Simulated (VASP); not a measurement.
# BaTiO3: the relaxed cell at several levels, part 2 of 3

Which functional gives the lattice of BaTiO3 as experiment finds it, and is a dearer one worth its cost? The start is a cell from a database of measured crystal structures.

VASP 6.6.1, plane waves and PAW; the level of theory is named at each step.

So far. Step 2 (Relaxation with PBE): It ends with forces that vanish by symmetry and a pressure of 0.01 GPa. The volume lies -0.2 % from that of the database's start, which holds the thermal and zero-point expansion of its experiment. The conventional cell has a = 4.033 Å.

### Step 3. Relaxation with LDA

This step: LDA; plane waves and PAW (Ba_sv, Ti_sv, O) (VASP 6.6.1).

LDA, the lowest rung, knows the local density alone.

Input file INCAR:

```
SYSTEM = BaTiO3
PREC = Accurate
ENCUT = 560
EDIFF = 1E-06
NELM = 100
ISMEAR = -1
SIGMA = 0.05
LREAL = .FALSE.
ALGO = Normal
GGA = CA
NBANDS = 26
LASPH = .TRUE.
LORBIT = 11
LWAVE = .FALSE.
LCHARG = .FALSE.
KPAR = 2
IBRION = 2
NSW = 60
ISIF = 3
EDIFFG = -0.01
```

Input file POSCAR:

```
BaTiO3
1.0
    4.0354200000      0.0000000000      0.0000000000
    0.0000000000      4.0354200000      0.0000000000
    0.0000000000      0.0000000000      4.0354200000
Ba Ti O
1 1 3
Direct
    0.0000000000      0.0000000000      0.0000000000
    0.5000000000      0.5000000000      0.5000000000
    0.5000000000      0.5000000000      0.0000000000
    0.0000000000      0.5000000000      0.5000000000
    0.5000000000      0.0000000000      0.5000000000
```

Input file KPOINTS:

```
Automatic mesh
0
Gamma
7 7 7
0 0 0
```

The projector-augmented-wave data sets are Ba_sv, Ti_sv and O (PBE family, release 64).

Launch:

```console
$ mpirun -np 2 vasp_std
```

Log:

```text
[banner, memory and clock lines left out]
running    2 mpi-ranks, on    1 nodes
 distrk:  each k-point on    1 cores,    2 groups
 distr:  one band on    1 cores,    1 groups

 POSCAR found type information on POSCAR BaTiO
 POSCAR found :  3 types and       5 ions
|                                                                             |
|               ----> ADVICE to this user running VASP <----                  |
|                                                                             |
|     You enforced a specific xc type in the INCAR file but a different       |
|     [... a line on the potential file left out ...]
|     I HOPE YOU KNOW WHAT YOU ARE DOING!                                     |
|                                                                             |

 LDA part: xc-table for (Slater(with rela. corr.)+CA(PZ))
 , standard interpolation
 POSCAR, INCAR and KPOINTS ok, starting setup
 FFT: planning ... GRIDC
 FFT: planning ... GRID_SOFT
 FFT: planning ... GRID
 WAVECAR not read
 entering main loop
       N       E                     dE             d eps       ncg     rms          rms(c)
DAV:   1     0.461539745602E+03    0.46154E+03   -0.21928E+04  1040   0.175E+03
DAV:   2    -0.210350686908E+01   -0.46364E+03   -0.44968E+03  1224   0.472E+02
DAV:   3    -0.522621050008E+02   -0.50159E+02   -0.49843E+02  1440   0.147E+02
DAV:   4    -0.546618122051E+02   -0.23997E+01   -0.23962E+01  1560   0.287E+01
DAV:   5    -0.547307003965E+02   -0.68888E-01   -0.68875E-01  1418   0.368E+00    0.222E+01
DAV:   6    -0.446237618042E+02    0.10107E+02   -0.64400E+01  1552   0.693E+01    0.103E+01
DAV:   7    -0.444207859696E+02    0.20298E+00   -0.11653E+01  1356   0.241E+01    0.648E+00
DAV:   8    -0.441845413858E+02    0.23624E+00   -0.12082E+00  1262   0.983E+00    0.255E+00
DAV:   9    -0.441995879984E+02   -0.15047E-01   -0.24610E-01  1464   0.310E+00    0.131E+00
DAV:  10    -0.441810715916E+02    0.18516E-01   -0.96269E-02  1268   0.332E+00    0.347E-01
DAV:  11    -0.441804578300E+02    0.61376E-03   -0.36909E-03  1294   0.466E-01    0.532E-02
DAV:  12    -0.441804806251E+02   -0.22795E-04   -0.30146E-04  1222   0.135E-01    0.565E-02
DAV:  13    -0.441804320743E+02    0.48551E-04   -0.15530E-04  1388   0.124E-01    0.179E-02
DAV:  14    -0.441804329505E+02   -0.87622E-06   -0.14815E-05  1318   0.286E-02    0.755E-03
DAV:  15    -0.441804321303E+02    0.82024E-06   -0.47970E-06  1082   0.192E-02
   1 F= -.44180432E+02 E0= -.44180432E+02  d E =-.441804E+02
 curvature:   0.00 expect dE= 0.000E+00 dE for cont linesearch  0.000E+00
 trial: gam= 0.00000 g(F)=  0.000E+00 g(S)=  0.539E+00 ort = 0.000E+00 (trialstep = 0.100E+01)
 search vector abs. value=  0.539E+00
 bond charge predicted
       N       E                     dE             d eps       ncg     rms          rms(c)
DAV:   1    -0.485401456909E+02   -0.43597E+01   -0.12636E+02  1202   0.104E+02    0.184E+01
DAV:   2    -0.446799464195E+02    0.38602E+01   -0.12971E+01  1350   0.311E+01    0.610E+00
DAV:   3    -0.440907773983E+02    0.58917E+00   -0.28963E+00  1452   0.138E+01    0.174E+00
DAV:   4    -0.441065867423E+02   -0.15809E-01   -0.41267E-01  1404   0.501E+00    0.544E-01
DAV:   5    -0.441312626035E+02   -0.24676E-01   -0.86014E-02  1510   0.166E+00    0.705E-01
DAV:   6    -0.441501339081E+02   -0.18871E-01   -0.29840E-02  1316   0.923E-01    0.377E-01
DAV:   7    -0.441563624997E+02   -0.62286E-02   -0.19680E-02  1596   0.713E-01    0.701E-02
DAV:   8    -0.441565139762E+02   -0.15148E-03   -0.11672E-03  1252   0.197E-01    0.238E-02
DAV:   9    -0.441565138427E+02    0.13357E-06   -0.10826E-04  1312   0.648E-02    0.898E-03
DAV:  10    -0.441565124740E+02    0.13686E-05   -0.93787E-06  1294   0.213E-02    0.332E-03
DAV:  11    -0.441565126529E+02   -0.17881E-06   -0.33747E-07   640   0.386E-03
   2 F= -.44156513E+02 E0= -.44156513E+02  d E =0.239195E-01
[...]
3 F= -.44320178E+02 E0= -.44320178E+02  d E =-.139746E+00
 curvature:  -0.23 expect dE=-0.214E-04 dE for cont linesearch -0.214E-04
 ZBRENT: interpolating
 opt :   0.5030  next Energy=   -44.320198 (dE=-0.140E+00)
 bond charge predicted
       N       E                     dE             d eps       ncg     rms          rms(c)
DAV:   1    -0.443206040550E+02   -0.42669E-03   -0.12054E-02  1202   0.105E+00    0.175E-01
DAV:   2    -0.443202365058E+02    0.36755E-03   -0.13131E-03  1210   0.329E-01    0.584E-02
DAV:   3    -0.443201831594E+02    0.53346E-04   -0.34709E-04  1146   0.111E-01    0.150E-02
DAV:   4    -0.443201833262E+02   -0.16677E-06   -0.63117E-05  1506   0.452E-02    0.132E-02
DAV:   5    -0.443201851409E+02   -0.18146E-05   -0.70537E-06  1356   0.219E-02    0.812E-03
DAV:   6    -0.443201875823E+02   -0.24415E-05   -0.51924E-06  1258   0.114E-02    0.522E-03
DAV:   7    -0.443201883549E+02   -0.77258E-06   -0.15289E-06   926   0.741E-03
   4 F= -.44320188E+02 E0= -.44320188E+02  d E =-.139756E+00
 curvature:  -0.21 expect dE=-0.849E-05 dE for cont linesearch -0.849E-05
 trial: gam= 0.00000 g(F)=  0.297E-64 g(S)=  0.409E-04 ort =-0.469E-02 (trialstep = 0.901E+00)
 search vector abs. value=  0.409E-04
 reached required accuracy - stopping structural energy minimisation
```

Elapsed: 18 s, on 2 MPI ranks of Intel Xeon 6975P-C (Granite Rapids), shared host; peak memory 0.36 GiB.

From OUTCAR (step 3):

```text
The static configuration has the point symmetry O_h .

 Found     20 irreducible k-points:

   NELECT =      40.0000    total number of electrons

 E-fermi :   4.6432

 k-point     1 :       0.0000    0.0000    0.0000
  band No.  band energies     occupation
    ...
     16       2.6024      2.00000
     17       2.6024      2.00000
     18       3.6786      2.00000
     19       3.6786      2.00000
     20       3.6786      2.00000
     21       5.5017      0.00000
     22       5.5017      0.00000
     23       5.5017      0.00000
     24       7.9800      0.00000
     25       7.9800      0.00000
    ...

 k-point     2 :       0.1429    0.0000    0.0000
  band No.  band energies     occupation
    ...
     16       2.3585      2.00000
     17       2.3967      2.00000
     18       3.1615      2.00000
     19       3.5212      2.00000
     20       3.5212      2.00000
     21       5.5347      0.00000
     22       5.9498      0.00000
     23       5.9498      0.00000
     24       7.9866      0.00000
     25       8.5402      0.00000
    ...

  Total        0.0375705      0.0375705      0.0375705     -0.0000000      0.0000000     -0.0000000
  in kB        0.9760470      0.9760470      0.9760470     -0.0000000      0.0000000     -0.0000000
  external PRESSURE =       0.9760470 kB  Pullay stress =       0.0000000 kB

  energy-cutoff  :      560.00
  volume of cell :       61.67
      direct lattice vectors                 reciprocal lattice vectors
     3.950896022 -0.000000000  0.000000000     0.253107142  0.000000000 -0.000000000
    -0.000000000  3.950896022  0.000000000     0.000000000  0.253107142  0.000000000
     0.000000000 -0.000000000  3.950896022    -0.000000000 -0.000000000  0.253107142

 POSITION                                       TOTAL-FORCE (eV/Angst)
 -----------------------------------------------------------------------------------
      0.00000      0.00000      0.00000        -0.000000      0.000000      0.000000
      1.97545      1.97545      1.97545         0.000000     -0.000000      0.000000
      1.97545      1.97545      0.00000        -0.000000      0.000000      0.000000
      0.00000      1.97545      1.97545         0.000000     -0.000000      0.000000
      1.97545     -0.00000      1.97545        -0.000000     -0.000000      0.000000
 -----------------------------------------------------------------------------------
    total drift:                                0.000000     -0.000000     -0.000000

  FREE ENERGIE OF THE ION-ELECTRON SYSTEM (eV)
  ---------------------------------------------------
  free  energy   TOTEN  =       -44.3201883549 eV

  energy  without entropy=      -44.3201883522  energy(sigma->0) =      -44.32018835

 total charge
# of ion       s       p       d       tot
------------------------------------------
    1        2.004   5.627   0.367   7.998
    2        2.224   6.304   1.769  10.298
    3        1.549   3.461   0.000   5.009
    4        1.549   3.461   0.000   5.009
    5        1.549   3.461   0.000   5.009
--------------------------------------------------
tot          8.875  22.313   2.136  33.324

[... 8 parts as in an earlier step ...]

[... 5 further parts left out ...]
```

CONTCAR:

```
BaTiO3
   1.00000000000000
     3.9508960223430973   -0.0000000000000000    0.0000000000000000
    -0.0000000000000000    3.9508960223430973    0.0000000000000000
     0.0000000000000000   -0.0000000000000000    3.9508960223430973
  Ba              Ti              O
     1     1     3
Direct
     0.0000000000000000    0.0000000000000000    0.0000000000000000
     0.5000000000000000    0.5000000000000000    0.5000000000000000
     0.5000000000000000    0.5000000000000000    0.0000000000000000
     0.0000000000000000    0.5000000000000000    0.5000000000000000
     0.5000000000000000    0.0000000000000000    0.5000000000000000
```

The PAW data sets were made with PBE, though LDA sets exist; this is a small mismatch.

Step by step:

```csv
step,energy less that of the first step (eV),largest force (eV/Å),pressure (GPa),volume (Å³)
1,0.0000,0.0000,-10.52,65.72
2,0.0239,0.0000,14.41,57.84
3,-0.1397,0.0000,-0.15,61.75
4,-0.1398,0.0000,0.10,61.67
```

```
conventional cell, symmetrised  before  after  change
                         a (Å)   4.035  3.951  -2.1 %
                         b (Å)   4.035  3.951  -2.1 %
                         c (Å)   4.035  3.951  -2.1 %
              volume (Å³/atom)   13.14  12.33  -6.2 %
```

The relaxed structure:

```xyz
5
Lattice="3.9509 0.0000 0.0000 0.0000 3.9509 0.0000 0.0000 0.0000 3.9509" Properties=species:S:1:pos:R:3 pbc="T T T"
Ba    0.0000    0.0000    0.0000
Ti    1.9754    1.9754    1.9754
O     1.9754    1.9754    0.0000
O     0.0000    1.9754    1.9754
O     1.9754    0.0000    1.9754
```

Numbers from this step:

```yaml
free_energy_toten: -44.32 eV
fermi_energy: 4.643 eV
pressure: 0.09760 GPa
scf_cycles_over_all_ionic_steps: 44
gap_on_the_k_mesh: 1.789 eV
least_direct_gap_on_the_k_mesh: 1.823 eV
```

It ends at 12.33 Å³/atom, -6.2 % from the start, with 0.10 GPa left. The conventional cell has a = 3.951 Å.

### Step 4. Relaxation with r2SCAN

This step: r2SCAN; plane waves and PAW (Ba_sv, Ti_sv, O) (VASP 6.6.1).

r2SCAN adds the kinetic-energy density, costs more than a GGA and is run with LASPH.

Changes to INCAR since step 3:

```diff
@@ -9,5 +9,5 @@
 ALGO = Normal
-GGA = CA
+METAGGA = R2SCAN
+LASPH = .TRUE.
 NBANDS = 26
-LASPH = .TRUE.
 LORBIT = 11
```

POSCAR is that of step 3.

KPOINTS is that of step 3.

Launch:

```console
$ mpirun -np 2 vasp_std
```

Log:

```text
[banner, memory and clock lines left out]
running    2 mpi-ranks, on    1 nodes
[...]
[... a notice as in an earlier step ...]

 LDA part: xc-table for (None), standard interpolation
 POSCAR, INCAR and KPOINTS ok, starting setup
[...]
entering main loop
       N       E                     dE             d eps       ncg     rms          rms(c)
DAV:   1     0.440717820059E+03    0.44072E+03   -0.22473E+04  1040   0.179E+03
DAV:   2    -0.417014529715E+02   -0.48242E+03   -0.46800E+03  1206   0.488E+02
DAV:   3    -0.946729157620E+02   -0.52971E+02   -0.52662E+02  1468   0.153E+02
DAV:   4    -0.972877828871E+02   -0.26149E+01   -0.26100E+01  1532   0.302E+01
[...]
DAV:  14    -0.742259298808E+02    0.21507E-04   -0.15077E-04  1250   0.106E-01    0.137E-02
DAV:  15    -0.742259272851E+02    0.25957E-05   -0.22906E-05  1446   0.429E-02    0.601E-03
DAV:  16    -0.742259269377E+02    0.34738E-06   -0.99230E-07   810   0.893E-03
   1 F= -.74225927E+02 E0= -.74225927E+02  d E =-.742259E+02
[...]
DAV:   8    -0.742241752346E+02   -0.42212E-04   -0.10548E-04  1540   0.563E-02    0.672E-03
DAV:   9    -0.742241761779E+02   -0.94334E-06   -0.39063E-06  1162   0.168E-02
   2 F= -.74224176E+02 E0= -.74224176E+02  d E =0.175076E-02
 trial-energy change:    0.001751  1 .order    0.002902   -0.059163    0.064967
 step:   0.4905(harm=  0.4766)  dis= 0.00000  next Energy=   -74.240573 (dE=-0.146E-01)
[...]
N       E                     dE             d eps       ncg     rms          rms(c)
DAV:   1    -0.743480606865E+02   -0.12389E+00   -0.33635E+00  1186   0.180E+01    0.273E+00
DAV:   2    -0.742548030556E+02    0.93258E-01   -0.34587E-01  1218   0.534E+00    0.101E+00
DAV:   3    -0.742396004514E+02    0.15203E-01   -0.89666E-02  1098   0.187E+00    0.208E-01
DAV:   4    -0.742398454998E+02   -0.24505E-03   -0.14136E-02  1464   0.658E-01    0.203E-01
[...]
DAV:   8    -0.742406551592E+02   -0.92134E-06   -0.26273E-05  1410   0.258E-02    0.855E-03
DAV:   9    -0.742406534730E+02    0.16862E-05   -0.27366E-06  1054   0.111E-02    0.143E-03
DAV:  10    -0.742406528683E+02    0.60469E-06   -0.81722E-07   768   0.375E-03
   3 F= -.74240653E+02 E0= -.74240653E+02  d E =-.147259E-01
[...]
reached required accuracy - stopping structural energy minimisation
```

Wall time 55 s (2 MPI ranks); peak memory 0.42 GiB.

From OUTCAR (step 4):

```text
  Total       -0.0002358     -0.0002358     -0.0002358      0.0000000     -0.0000000      0.0000000
  in kB       -0.0058667     -0.0058667     -0.0058667      0.0000000     -0.0000000      0.0000000
  external PRESSURE =      -0.0058667 kB  Pullay stress =       0.0000000 kB

 POSITION                                       TOTAL-FORCE (eV/Angst)
 -----------------------------------------------------------------------------------
      0.00000      0.00000      0.00000        -0.000000      0.000000      0.000000
      2.00406      2.00406      2.00406         0.000000      0.000000      0.000000
      2.00406      2.00406     -0.00000        -0.000000      0.000000      0.000000
     -0.00000      2.00406      2.00406         0.000000      0.000000      0.000000
      2.00406      0.00000      2.00406        -0.000000      0.000000      0.000000
 -----------------------------------------------------------------------------------
    total drift:                                0.000000     -0.000000     -0.000000

  FREE ENERGIE OF THE ION-ELECTRON SYSTEM (eV)
  ---------------------------------------------------
  free  energy   TOTEN  =       -74.2406528683 eV

  energy  without entropy=      -74.2406528682  energy(sigma->0) =      -74.24065287

[... 2 parts as in an earlier step ...]

[... 2 further parts left out ...]
[key lines of the parts left out:]
E-fermi :   4.6133
```

The PAW data sets were made with PBE, which is usual practice but a small mismatch for other functionals.

The steps of the relaxation:

| step | energy less that of the first step (eV) | largest force (eV/Å) | pressure (GPa) | volume (Å³) |
| --- | --- | --- | --- | --- |
| 1 | 0.0000 | 0.0000 | -3.49 | 65.72 |
| 2 | 0.0018 | 0.0000 | 3.99 | 63.03 |
| 3 | -0.0147 | 0.0000 | 0.00 | 64.39 |

```
conventional cell, symmetrised  before  after  change
                         a (Å)   4.035  4.008  -0.7 %
                         b (Å)   4.035  4.008  -0.7 %
                         c (Å)   4.035  4.008  -0.7 %
              volume (Å³/atom)   13.14  12.88  -2.0 %
```

Final coordinates:

```xyz
5
Lattice="4.0081 0.0000 0.0000 0.0000 4.0081 0.0000 0.0000 0.0000 4.0081" Properties=species:S:1:pos:R:3 pbc="T T T"
Ba    0.0000    0.0000    0.0000
Ti    2.0041    2.0041    2.0041
O     2.0041    2.0041    0.0000
O     0.0000    2.0041    2.0041
O     2.0041    0.0000    2.0041
```

It ends at 12.88 Å³/atom, -2.0 % from the start, with 0.00 GPa left. The conventional cell has a = 4.008 Å.

(Continued in part 3 of 3.)

[Lines on the potential files, build, host, timing and source positions are cut from VASP's logs without a mark.]

[Logs are printed without paths, hosts, clocks, repeated set-up lines and the standing remarks that a program may print on its own settings, such as how far it seeks lower states.]

[Hosts, paths, dates, database ids (printed as entryN), source tags and the programs' standing remarks are cut or masked in the printed files.]

[A measured line is paired with the nearest computed mode of its activity, which favours agreement.]

[In band tables of VASP the shares of atoms and orbitals are scaled to a sum of 1 inside the atoms' spheres.]
